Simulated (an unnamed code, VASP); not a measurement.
## Cross-check of ZrO2 between VASP and the unnamed code

Aim: how closely do two programs agree when they are given the same cell, functional and k mesh?

Method: plane waves, with VASP 6.6.1 beside it; band structure at HSE06, in the unnamed code.

### 1. The starting structure

Symmetry: P4_2/nmc, No. 137, tetragonal system. The conventional cell has a = 3.596 Å, b = 3.596 Å, c = 5.177 Å, α = 90.00°, β = 90.00°, γ = 90.00°. Nearest to Zr lie 8 O at 2.08 to 2.37 Å. O has 4 Zr at 2.08 to 2.37 Å nearest. Farther neighbours and most contacts between anions are not listed.

Structure file:

```
Zr O
1.0
     3.59610    0.00000    0.00000
     0.00000    3.59610    0.00000
     0.00000    0.00000    5.17700
Zr O
2 4
Direct
  0.50000 0.50000 0.50000
  0.00000 0.00000 0.00000
  0.50000 0.00000 0.79700
  0.50000 0.00000 0.29700
  0.00000 0.50000 0.70300
  0.00000 0.50000 0.20300
```

### 2. VASP: band structure, HSE06

The same path points are solved in both programs, so levels can be compared one by one.

Lines of VASP's logs that name or quote its potential files are left out.

Input file INCAR:

```
SYSTEM = ZrO2
PREC = Accurate
ENCUT = 460
EDIFF = 1E-06
NELM = 100
ISMEAR = 0
SIGMA = 0.03
LREAL = .FALSE.
ALGO = Normal
LHFCALC = .TRUE.
AEXX = 0.25
GGA = PE
HFSCREEN = 0.2
LASPH = .TRUE.
NBANDS = 30
PRECFOCK = Fast
LORBIT = 11
LWAVE = .FALSE.
LCHARG = .FALSE.
KPAR = 4
```

Input file POSCAR:

```
ZrO2
1.0
    3.5961000000      0.0000000000      0.0000000000
    0.0000000000      3.5961000000      0.0000000000
    0.0000000000      0.0000000000      5.1770000000
Zr O
2 4
Direct
    0.5000000000      0.5000000000      0.5000000000
    0.0000000000      0.0000000000      0.0000000000
    0.5000000000      0.0000000000      0.7970000000
    0.5000000000      0.0000000000      0.2970000000
    0.0000000000      0.5000000000      0.7030000000
    0.0000000000      0.5000000000      0.2030000000
```

Input file KPOINTS:

```
Automatic mesh
0
Gamma
4 4 3
0 0 0
```

Input file KPOINTS_OPT:

```
Line mode
8
Line-mode
Reciprocal
  0.00000000   0.00000000   0.00000000 GAMMA
  0.00000000   0.50000000   0.00000000 X

  0.00000000   0.50000000   0.00000000 X
  0.50000000   0.50000000   0.00000000 M

  0.50000000   0.50000000   0.00000000 M
  0.00000000   0.00000000   0.00000000 GAMMA

  0.00000000   0.00000000   0.00000000 GAMMA
  0.00000000   0.00000000   0.50000000 Z

  0.00000000   0.00000000   0.50000000 Z
  0.00000000   0.50000000   0.50000000 R

  0.00000000   0.50000000   0.50000000 R
  0.50000000   0.50000000   0.50000000 A

  0.50000000   0.50000000   0.50000000 A
  0.00000000   0.00000000   0.50000000 Z

  0.00000000   0.50000000   0.00000000 X
  0.00000000   0.50000000   0.50000000 R

  0.50000000   0.50000000   0.00000000 M
  0.50000000   0.50000000   0.50000000 A
```

The projector-augmented-wave data sets are Zr_sv and O (PBE family, release 64).

On the command line:

```console
$ mpirun -np 4 vasp_std
```

Numbers of over 12 decimals in the logs are rounded to 6 here.

Output:

```text
[banner, memory and clock lines left out]
running    4 mpi-ranks, on    1 nodes
 distrk:  each k-point on    1 cores,    4 groups
 distr:  one band on    1 cores,    1 groups

 POSCAR found type information on POSCAR ZrO
 POSCAR found :  2 types and       6 ions
 LDA part: xc-table for (Slater+PW92), standard interpolation
 found WAVECAR, reading the header
 POSCAR, INCAR and KPOINTS ok, starting setup
 FFT: planning ... GRIDC
 FFT: planning ... GRID_SOFT
 FFT: planning ... GRID
 reading WAVECAR
 the WAVECAR file was read successfully
 initial charge from wavefunction
 entering main loop
       N       E                     dE             d eps       ncg     rms          rms(c)
DAV:   1    -0.695585303850E+02   -0.69559E+02   -0.32635E+00   750   0.123E+01    0.269E+00
DAV:   2    -0.694703144628E+02    0.88216E-01   -0.23603E-01   794   0.402E+00    0.126E+00
DAV:   3    -0.694572225075E+02    0.13092E-01   -0.15569E-01   786   0.219E+00    0.651E-01
DAV:   4    -0.694594579944E+02   -0.22355E-02   -0.10672E-02  1024   0.552E-01    0.394E-01
DAV:   5    -0.694579592710E+02    0.14987E-02   -0.38502E-03   798   0.418E-01    0.164E-01
DAV:   6    -0.694579488524E+02    0.10419E-04   -0.66208E-04   852   0.166E-01    0.848E-02
DAV:   7    -0.694578817466E+02    0.67106E-04   -0.49737E-05   906   0.508E-02    0.510E-02
DAV:   8    -0.694578703455E+02    0.11401E-04   -0.38064E-05   816   0.349E-02    0.329E-02
DAV:   9    -0.694578697831E+02    0.56232E-06   -0.50649E-06   790   0.175E-02
   1 F= -.69457870E+02 E0= -.69457870E+02  d E =-.132145E-27
 Start KPOINTS_OPT (optional k-point list driver)
k-point batch [1-12\72]
       N       E                     dE             ncg
DAV:   1     0.753443682911E+03   -0.97016E+04      720
DAV:   2    -0.488174385391E+04   -0.56352E+04      814
DAV:   3    -0.553547579488E+04   -0.65373E+03     1118
DAV:   4    -0.558368175682E+04   -0.48206E+02     1008
DAV:   5    -0.558561341485E+04   -0.19317E+01     1042
DAV:   6    -0.558566570178E+04   -0.52287E-01     1038
DAV:   7    -0.558566689202E+04   -0.11902E-02      998
DAV:   8    -0.558566692352E+04   -0.31500E-04      968
DAV:   9    -0.558566692428E+04   -0.76922E-06      510
[...]
k-point batch [61-72\72]
       N       E                     dE             ncg
DAV:   1     0.674178627143E+03   -0.18962E+05      720
DAV:   2    -0.487262941366E+04   -0.55468E+04      822
DAV:   3    -0.551062147148E+04   -0.63799E+03     1114
DAV:   4    -0.556061994787E+04   -0.49998E+02     1028
DAV:   5    -0.556268751076E+04   -0.20676E+01     1008
DAV:   6    -0.556274954612E+04   -0.62035E-01     1040
DAV:   7    -0.556275112595E+04   -0.15798E-02      968
DAV:   8    -0.556275116800E+04   -0.42054E-04      984
DAV:   9    -0.556275116930E+04   -0.12940E-05      512
DAV:  10    -0.556275116940E+04   -0.10538E-06      504
```

From OUTCAR (step 2):

```text
ion  position               nearest neighbor table
   1  0.500  0.500  0.500-   4 2.08   5 2.08   4 2.08   5 2.08   3 2.37   3 2.37   6 2.37   6 2.37
                             2 3.63   2 3.63   2 3.63   2 3.63   2 3.63   2 3.63   2 3.63   2 3.63
   2  0.000  0.000  0.000-   3 2.08   6 2.08   6 2.08   3 2.08   5 2.37   5 2.37   4 2.37   4 2.37
                             1 3.63   1 3.63   1 3.63   1 3.63   1 3.63   1 3.63   1 3.63   1 3.63
   3  0.500  0.000  0.797-   2 2.08   2 2.08   1 2.37   1 2.37
   4  0.500  0.000  0.297-   1 2.08   1 2.08   2 2.37   2 2.37
   5  0.000  0.500  0.703-   1 2.08   1 2.08   2 2.37   2 2.37
   6  0.000  0.500  0.203-   2 2.08   2 2.08   1 2.37   1 2.37

  LATTYP: Found a simple tetragonal cell.
 ALAT       =     3.5961000000
 C/A-ratio  =     1.4396151386

 Subroutine GETGRP returns: Found 16 space group operations
 (whereof  8 operations were pure point group operations)

The static configuration has the point symmetry D_2d.
 The point group associated with its full space group is D_4h.

 Found     12 irreducible k-points:

   k-points           NKPTS =     12   k-points in BZ     NKDIM =     48   number of bands    NBANDS=     30

   dimension x,y,z NGX =    28 NGY =   28 NGZ =   36
   dimension x,y,z NGXF=    56 NGYF=   56 NGZF=   72

   ENCUT  =  460.0 eV  33.81 Ry    5.81 a.u.   6.29  6.29  9.05*2*pi/ulx,y,z

   NELECT =      48.0000    total number of electrons

 k-points in reciprocal lattice and weights: Automatic mesh
   0.00000000  0.00000000  0.00000000       0.021
   0.25000000  0.00000000  0.00000000       0.083
   0.50000000  0.00000000  0.00000000       0.042
   0.25000000  0.25000000  0.00000000       0.083
   0.50000000  0.25000000  0.00000000       0.083
   0.50000000  0.50000000  0.00000000       0.021
   0.00000000  0.00000000  0.33333333       0.042
   0.25000000  0.00000000  0.33333333       0.167
   0.50000000  0.00000000  0.33333333       0.083
   0.25000000  0.25000000  0.33333333       0.167
   0.50000000  0.25000000  0.33333333       0.167
   0.50000000  0.50000000  0.33333333       0.042

  exchange ACFDT corr.  =         0.00000000  see jH, gK, PRB 81, 115126

 average (electrostatic) potential at core
       1 -71.2234       2 -71.2234       3 -60.5297       4 -60.5297       5 -60.5297
       6 -60.5297

 E-fermi :   5.6064

 k-point     1 :       0.0000    0.0000    0.0000
  band No.  band energies     occupation
    ...
     20       4.0380      2.00000
     21       4.8779      2.00000
     22       5.2668      2.00000
     23       5.2969      2.00000
     24       5.2969      2.00000
     25      11.0845      0.00000
     26      11.5896      0.00000
     27      12.2383      0.00000
     28      12.4941      0.00000
     29      13.7471      0.00000
    ...

 k-point     2 :       0.2500    0.0000    0.0000
  band No.  band energies     occupation
    ...
     20       3.6818      2.00000
     21       4.3444      2.00000
     22       4.6570      2.00000
     23       5.1900      2.00000
     24       5.3637      2.00000
     25      11.7730      0.00000
     26      11.8998      0.00000
     27      11.9228      0.00000
     28      12.5299      0.00000
     29      14.1639      0.00000
    ...

 k-point     3 :       0.5000    0.0000    0.0000
  band No.  band energies     occupation
    ...
     20       3.1812      2.00000
     21       3.8471      2.00000
     22       3.8472      2.00000
     23       5.2767      2.00000
     24       5.2767      2.00000
     25      11.5071      0.00000
     26      11.5071      0.00000
     27      12.5375      0.00000
     28      12.5375      0.00000
     29      13.8721      0.00000
    ...

  energy-cutoff  :      460.00
  volume of cell :       66.95
      direct lattice vectors                 reciprocal lattice vectors
     3.596100000  0.000000000  0.000000000     0.278079030  0.000000000  0.000000000
     0.000000000  3.596100000  0.000000000     0.000000000  0.278079030  0.000000000
     0.000000000  0.000000000  5.177000000     0.000000000  0.000000000  0.193162063

 POSITION                                       TOTAL-FORCE (eV/Angst)
 -----------------------------------------------------------------------------------
      1.79805      1.79805      2.58850        -0.000000      0.000000      0.000000
      0.00000      0.00000      0.00000        -0.000000      0.000000      0.000000
      1.79805      0.00000      4.12607         0.000000      0.000000      0.069381
      1.79805      0.00000      1.53757         0.000000      0.000000      0.069381
      0.00000      1.79805      3.63943        -0.000000      0.000000     -0.069381
      0.00000      1.79805      1.05093        -0.000000     -0.000000     -0.069381
 -----------------------------------------------------------------------------------
    total drift:                               -0.000001      0.000008     -0.000000

  FREE ENERGIE OF THE ION-ELECTRON SYSTEM (eV)
  ---------------------------------------------------
  free  energy   TOTEN  =       -69.4578697831 eV

  energy  without entropy=      -69.4578697831  energy(sigma->0) =      -69.45786978

 total charge
# of ion       s       p       d       tot
------------------------------------------
    1        2.174   6.057   1.268   9.498
    2        2.174   6.057   1.268   9.498
    3        1.577   3.576   0.000   5.152
    4        1.577   3.576   0.000   5.152
    5        1.577   3.576   0.000   5.152
    6        1.577   3.576   0.000   5.152
--------------------------------------------------
tot         10.655  26.416   2.535  39.606

[... 3 further parts left out ...]
```

[end of part 1 of 2]

[Lines on the potential files, build, host, timing and source positions are cut from VASP's logs without a mark.]

[Logs are printed without paths, hosts, clocks, repeated set-up lines and the standing remarks that a program may print on its own settings, such as how far it seeks lower states.]

[Hosts, paths, dates, database ids (printed as entryN), source tags and the programs' standing remarks are cut or masked in the printed files.]
